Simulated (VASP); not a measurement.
# EuZn2Sb2 with optB86b-vdW + U: from relaxation to properties, part 5 of 6

What structure and properties does optB86b-vdW + U give EuZn2Sb2, and how near are they to the measured ones? The start is a computed cell from the Materials Project.

VASP 6.6.1, plane waves and PAW; the level of theory is named at each step.

Still holding for the runs below: The cell holds one magnetic atom, so no antiferromagnetic order fits into it. Experiment finds antiferromagnetic order in this phase (below 13 K, arxiv:1202.4004), so this ferromagnetic run describes another state.

So far. Step 3 (Density, ELF and potential (optB86b-vdW + U)): In this run the pressure is -0.02 GPa, small enough to go on. Step 4 (Bands along the symmetry lines (optB86b-vdW + U)): There is no gap at this level. The relaxed cell has a = 4.525, c = 7.504 Å (conventional setting).

## Step 5: Total and projected DOS (optB86b-vdW + U)

Level of this step: optB86b-vdW, DFT+U (Eu f 7 eV), spin-polarised from a ferromagnetic start; plane waves and PAW (Eu, Zn, Sb) (VASP).

Here the states are counted by energy and projected on the atoms. The mesh is finer than in the run before.

Contents of INCAR:

```
SYSTEM = EuZn2Sb2
PREC = Accurate
ENCUT = 450
EDIFF = 1E-06
NELM = 150
ISMEAR = -5
SIGMA = 0.2
LREAL = .FALSE.
ALGO = Normal
GGA = MK
AGGAC = 0
LUSE_VDW = .TRUE.
PARAM1 = 0.1234
PARAM2 = 1
LASPH = .TRUE.
NBANDS = 43
ISPIN = 2
MAGMOM = 6.76 -0.009 -0.009 -0.02 -0.02
LDAU = .TRUE.
LDAUTYPE = 2
LDAUL = 3 -1 -1
LDAUU = 7 0 0
LDAUJ = 0 0 0
LDAUPRINT = 1
LMAXMIX = 6
AMIX = 0.2
BMIX = 1E-04
AMIX_MAG = 0.8
BMIX_MAG = 1E-04
LORBIT = 11
LWAVE = .FALSE.
LCHARG = .FALSE.
KPAR = 4
NEDOS = 2001
```

Contents of POSCAR:

```
EuZn2Sb2
1.0
    4.5248177911      0.0000000000      0.0000000000
   -2.2624088956      3.9186071547      0.0000000000
    0.0000000000      0.0000000000      7.5037452464
Eu Zn Sb
1 2 2
Direct
    0.0000000000      0.0000000000      0.0000000000
    0.6666666700      0.3333333300      0.3617617069
    0.3333333300      0.6666666700      0.6382382931
    0.6666666700      0.3333333300      0.7344630356
    0.3333333300      0.6666666700      0.2655369644
```

Contents of KPOINTS:

```
Automatic mesh
0
Gamma
9 9 5
0 0 0
```

Potentials, in the order of the species: Eu, Zn and Sb (PBE family, release 64).

Launch:

```console
mpirun -np 4 vasp_std
```

The log of the run:

```text
[... set-up lines as in an earlier step ...]
 entering main loop
       N       E                     dE             d eps       ncg     rms          rms(c)
DAV:   1     0.347012585556E+03    0.34701E+03   -0.18041E+04 12275   0.332E+03
DAV:   2     0.578301542230E+02   -0.28918E+03   -0.25532E+03 11372   0.431E+02
DAV:   3     0.186278923829E+01   -0.55967E+02   -0.54747E+02 10792   0.132E+02
DAV:   4    -0.347113533095E+01   -0.53339E+01   -0.52945E+01 14765   0.367E+01
DAV:   5    -0.395351482434E+01   -0.48238E+00   -0.48184E+00 15200   0.112E+01    0.346E+01
DAV:   6    -0.987097391261E+01   -0.59175E+01   -0.24227E+00 14172   0.210E+01    0.165E+01
DAV:   7    -0.992114819139E+01   -0.50174E-01   -0.11058E+00 13791   0.126E+01    0.110E+01
DAV:   8    -0.988174947972E+01    0.39399E-01   -0.30537E-01 14888   0.893E+00    0.951E+00
DAV:   9    -0.988777307541E+01   -0.60236E-02   -0.43981E-02 15512   0.139E+00    0.623E+00
DAV:  10    -0.989608471201E+01   -0.83116E-02   -0.26933E-02 12317   0.238E+00    0.371E+00
DAV:  11    -0.989677489262E+01   -0.69018E-03   -0.95874E-03 14504   0.170E+00    0.469E-01
DAV:  12    -0.989666739723E+01    0.10750E-03   -0.12531E-03 15544   0.307E-01    0.290E-01
DAV:  13    -0.989653761385E+01    0.12978E-03   -0.25709E-04 12530   0.785E-02    0.156E-01
DAV:  14    -0.989649670025E+01    0.40914E-04   -0.19333E-04 13909   0.216E-01    0.227E-01
DAV:  15    -0.989649761563E+01   -0.91538E-06   -0.53892E-05 12725   0.423E-02    0.602E-02
DAV:  16    -0.989649888443E+01   -0.12688E-05   -0.91482E-06 12261   0.185E-02    0.303E-02
DAV:  17    -0.989650116202E+01   -0.22776E-05   -0.37861E-06 11820   0.175E-02    0.915E-03
DAV:  18    -0.989650170979E+01   -0.54777E-06   -0.59564E-07  6474   0.980E-03
   1 F= -.98965017E+01 E0= -.98965017E+01  d E =0.000000E+00  mag=     6.9955
 -----------------------------------------------------------------------------
|                                                                             |
|           W    W    AA    RRRRR   N    N  II  N    N   GGGG   !!!           |
|           W    W   A  A   R    R  NN   N  II  NN   N  G    G  !!!           |
|           W    W  A    A  R    R  N N  N  II  N N  N  G       !!!           |
|           W WW W  AAAAAA  RRRRR   N  N N  II  N  N N  G  GGG   !            |
|           WW  WW  A    A  R   R   N   NN  II  N   NN  G    G                |
|           W    W  A    A  R    R  N    N  II  N    N   GGGG   !!!           |
|                                                                             |
|     Tetrahedron method does not include variations of the Fermi             |
|     occupations, so forces and stress will be inaccurate. We suggest        |
|     using a different smearing scheme ISMEAR = 1 or 2 for metals in         |
|     relaxations.                                                            |
|                                                                             |
 -----------------------------------------------------------------------------
```

It took 5.4 min on 4 MPI ranks of AMD EPYC 7R43, shared host; peak memory 3.2 GiB.

OUTCAR, selected parts (step 5):

```text
   k-points           NKPTS =     50   k-points in BZ     NKDIM =     50   number of bands    NBANDS=     43

   NELECT =      51.0000    total number of electrons

atom =   1  type =  1  l = 3

 onsite density matrix

spin component  1

  0.9773 -0.0000  0.0000 -0.0011  0.0000 -0.0000  0.0000
 -0.0000  0.9774  0.0000  0.0000  0.0016  0.0000  0.0000
  0.0000  0.0000  0.9771  0.0000 -0.0000  0.0016 -0.0000
 -0.0011  0.0000  0.0000  0.9788  0.0000  0.0000  0.0000
  0.0000  0.0016 -0.0000  0.0000  0.9771 -0.0000  0.0000
 -0.0000  0.0000  0.0016  0.0000 -0.0000  0.9774 -0.0000
  0.0000  0.0000 -0.0000  0.0000  0.0000 -0.0000  0.9790

spin component  2

  0.0008  0.0000  0.0000  0.0006  0.0000  0.0000 -0.0000
  0.0000  0.0015 -0.0000  0.0000 -0.0002 -0.0000 -0.0000
  0.0000 -0.0000  0.0007  0.0000 -0.0000 -0.0002 -0.0000
  0.0006  0.0000  0.0000  0.0007  0.0000  0.0000 -0.0000
  0.0000 -0.0002 -0.0000  0.0000  0.0007  0.0000  0.0000
  0.0000 -0.0000 -0.0002  0.0000  0.0000  0.0015  0.0000
 -0.0000 -0.0000 -0.0000 -0.0000  0.0000  0.0000  0.0004

 occupancies and eigenvectors

  o =  0.0001  v =  0.0000  0.0000  0.0000  0.0000  0.0000  0.0000  0.0000 -0.6723 -0.0000  0.0000  0.7403  0.0000 -0.0000  0.0000      0.0000  0.0000  0.0000  0.0000  0.0000  0.0000  0.0000  0.0000  0.0000  0.0000  0.0000  0.0000  0.0000  0.0000
  o =  0.0004  v =  0.0000  0.0000  0.0000  0.0000  0.0000  0.0000  0.0000 -0.0000  0.0000 -0.0000  0.0000  0.0000 -0.0000 -1.0000      0.0000  0.0000  0.0000  0.0000  0.0000  0.0000  0.0000  0.0000  0.0000  0.0000  0.0000  0.0000  0.0000  0.0000
  o =  0.0006  v =  0.0000  0.0000  0.0000  0.0000  0.0000  0.0000  0.0000 -0.0000  0.2584  0.1993 -0.0000  0.9437  0.0546  0.0000      0.0000  0.0000  0.0000  0.0000  0.0000  0.0000  0.0000  0.0000  0.0000  0.0000  0.0000  0.0000  0.0000  0.0000
  o =  0.0006  v =  0.0000  0.0000  0.0000  0.0000  0.0000  0.0000  0.0000 -0.0000 -0.0546  0.9437 -0.0000 -0.1993  0.2584 -0.0000      0.0000  0.0000  0.0000  0.0000  0.0000  0.0000  0.0000  0.0000  0.0000  0.0000  0.0000  0.0000  0.0000  0.0000
  o =  0.0014  v =  0.0000  0.0000  0.0000  0.0000  0.0000  0.0000  0.0000 -0.7403  0.0000 -0.0000 -0.6723 -0.0000  0.0000  0.0000      0.0000  0.0000  0.0000  0.0000  0.0000  0.0000  0.0000  0.0000  0.0000  0.0000  0.0000  0.0000  0.0000  0.0000
  o =  0.0015  v =  0.0000  0.0000  0.0000  0.0000  0.0000  0.0000  0.0000  0.0000  0.9378 -0.0617  0.0000 -0.2568  0.2255 -0.0000      0.0000  0.0000  0.0000  0.0000  0.0000  0.0000  0.0000  0.0000  0.0000  0.0000  0.0000  0.0000  0.0000  0.0000
  o =  0.0015  v =  0.0000  0.0000  0.0000  0.0000  0.0000  0.0000  0.0000  0.0000 -0.2255 -0.2568  0.0000  0.0617  0.9378  0.0000      0.0000  0.0000  0.0000  0.0000  0.0000  0.0000  0.0000  0.0000  0.0000  0.0000  0.0000  0.0000  0.0000  0.0000
  o =  0.9756  v = -0.0000 -0.6588  0.1545  0.0000  0.7227 -0.1408 -0.0000  0.0000  0.0000  0.0000  0.0000  0.0000  0.0000  0.0000      0.0000  0.0000  0.0000  0.0000  0.0000  0.0000  0.0000  0.0000  0.0000  0.0000  0.0000  0.0000  0.0000  0.0000
  o =  0.9756  v =  0.0000 -0.1408 -0.7227 -0.0000  0.1545  0.6588 -0.0000  0.0000  0.0000  0.0000  0.0000  0.0000  0.0000  0.0000      0.0000  0.0000  0.0000  0.0000  0.0000  0.0000  0.0000  0.0000  0.0000  0.0000  0.0000  0.0000  0.0000  0.0000
  o =  0.9767  v =  0.8834 -0.0000 -0.0000  0.4687 -0.0000 -0.0000 -0.0000  0.0000  0.0000  0.0000  0.0000  0.0000  0.0000  0.0000      0.0000  0.0000  0.0000  0.0000  0.0000  0.0000  0.0000  0.0000  0.0000  0.0000  0.0000  0.0000  0.0000  0.0000
  o =  0.9788  v =  0.0000  0.7227  0.1408 -0.0000  0.6588  0.1545 -0.0000  0.0000  0.0000  0.0000  0.0000  0.0000  0.0000  0.0000      0.0000  0.0000  0.0000  0.0000  0.0000  0.0000  0.0000  0.0000  0.0000  0.0000  0.0000  0.0000  0.0000  0.0000
  o =  0.9788  v =  0.0000 -0.1545  0.6588 -0.0000 -0.1408  0.7227  0.0000  0.0000  0.0000  0.0000  0.0000  0.0000  0.0000  0.0000      0.0000  0.0000  0.0000  0.0000  0.0000  0.0000  0.0000  0.0000  0.0000  0.0000  0.0000  0.0000  0.0000  0.0000
  o =  0.9790  v =  0.0000  0.0000 -0.0000 -0.0000  0.0000 -0.0000  1.0000  0.0000  0.0000  0.0000  0.0000  0.0000  0.0000  0.0000      0.0000  0.0000  0.0000  0.0000  0.0000  0.0000  0.0000  0.0000  0.0000  0.0000  0.0000  0.0000  0.0000  0.0000
  o =  0.9794  v =  0.4687 -0.0000 -0.0000 -0.8834 -0.0000 -0.0000 -0.0000  0.0000  0.0000  0.0000  0.0000  0.0000  0.0000  0.0000      0.0000  0.0000  0.0000  0.0000  0.0000  0.0000  0.0000  0.0000  0.0000  0.0000  0.0000  0.0000  0.0000  0.0000

 E-fermi :   4.1964

 spin component 1
 k-point     1 :       0.0000    0.0000    0.0000
  band No.  band energies     occupation
    ...
     24       2.4010      1.00000
     25       2.7597      1.00000
     26       2.7597      1.00000
     27       3.8248      1.00000
     28       4.4276      0.50351
     29       4.4276     -0.04537
     30       4.5922     -0.00009
     31       5.2481      0.00000
     32       5.7450      0.00000
     33       6.1743      0.00000
    ...

 k-point     2 :       0.1111    0.0000    0.0000
  band No.  band energies     occupation
    ...
     25       2.3836      1.00000
     26       2.7083      1.00000
     27       3.3023      1.00000
     28       4.0529      0.98592
     29       4.1249      0.96302
     30       4.8187     -0.00032
     31       5.5239      0.00000
     32       6.0815      0.00000
     33       6.6690      0.00000
     34       6.7227      0.00000
    ...

Total vdW correction in eV:     10.4711006

  Total       -0.1758625     -0.1758625      0.2488356      0.0000000      0.0000000      0.0000000
  in kB       -2.1177410     -2.1177410      2.9964858      0.0000000      0.0000000      0.0000000
  external PRESSURE =      -0.4129987 kB  Pullay stress =       0.0000000 kB

 POSITION                                       TOTAL-FORCE (eV/Angst)
 -----------------------------------------------------------------------------------
      0.00000      0.00000      0.00000         0.000000      0.000000      0.000000
      2.26241      1.30620      2.71457        -0.000000      0.000000      0.001290
     -0.00000      2.61240      4.78918         0.000000     -0.000000     -0.001290
      2.26241      1.30620      5.51122         0.000000      0.000000      0.027710
     -0.00000      2.61240      1.99252        -0.000000     -0.000000     -0.027710
 -----------------------------------------------------------------------------------
    total drift:                                0.000000     -0.000000      0.000000

  FREE ENERGIE OF THE ION-ELECTRON SYSTEM (eV)
  ---------------------------------------------------
  free  energy   TOTEN  =        -9.8965017098 eV

  energy  without entropy=       -9.8965017098  energy(sigma->0) =       -9.89650171

Total vdW correction in eV:     10.4711149

 magnetization (x)
# of ion       s       p       d       f       tot
--------------------------------------------------
    1       -0.012  -0.107   0.049   6.831   6.761
    2       -0.003  -0.005  -0.001   0.000  -0.008
    3       -0.003  -0.005  -0.001   0.000  -0.008
    4       -0.004  -0.018   0.001   0.000  -0.021
    5       -0.004  -0.018   0.001   0.000  -0.021
--------------------------------------------------
tot         -0.025  -0.153   0.049   6.831   6.702

[... 6 parts as in an earlier step ...]

[... 15 further parts left out ...]
```

Flat bands give spikes narrower than the energy grid here, so the curve is not tabled. With tetrahedra the forces and stress of a metal are not exact derivatives of the energy.

Numbers from this step:

- SCF cycles: 18
- irreducible k-points: 50
- free energy (TOTEN): -9.897 eV
- Fermi energy: 4.196 eV
- pressure: -0.04130 GPa
- moment of the cell, from the last line of the log: 6.995 μB
- DOS at the Fermi level: 0.1099 states/eV/cell

The finer mesh and the other smearing move the Fermi level by +0.21 eV from the 6×6×3 run, one measure of the sampling error in the zero of the bands above.

(Continued in part 6 of 6.)

[Lines on the potential files, build, host, timing and source positions are cut from VASP's logs without a mark.]

[Logs are printed without paths, hosts, clocks, repeated set-up lines and the standing remarks that a program may print on its own settings, such as how far it seeks lower states.]

[Hosts, paths, dates, database ids (printed as entryN), source tags and the programs' standing remarks are cut or masked in the printed files.]

[A measured line is paired with the nearest computed mode of its activity, which favours agreement.]

[In band tables of VASP the shares of atoms and orbitals are scaled to a sum of 1 inside the atoms' spheres.]
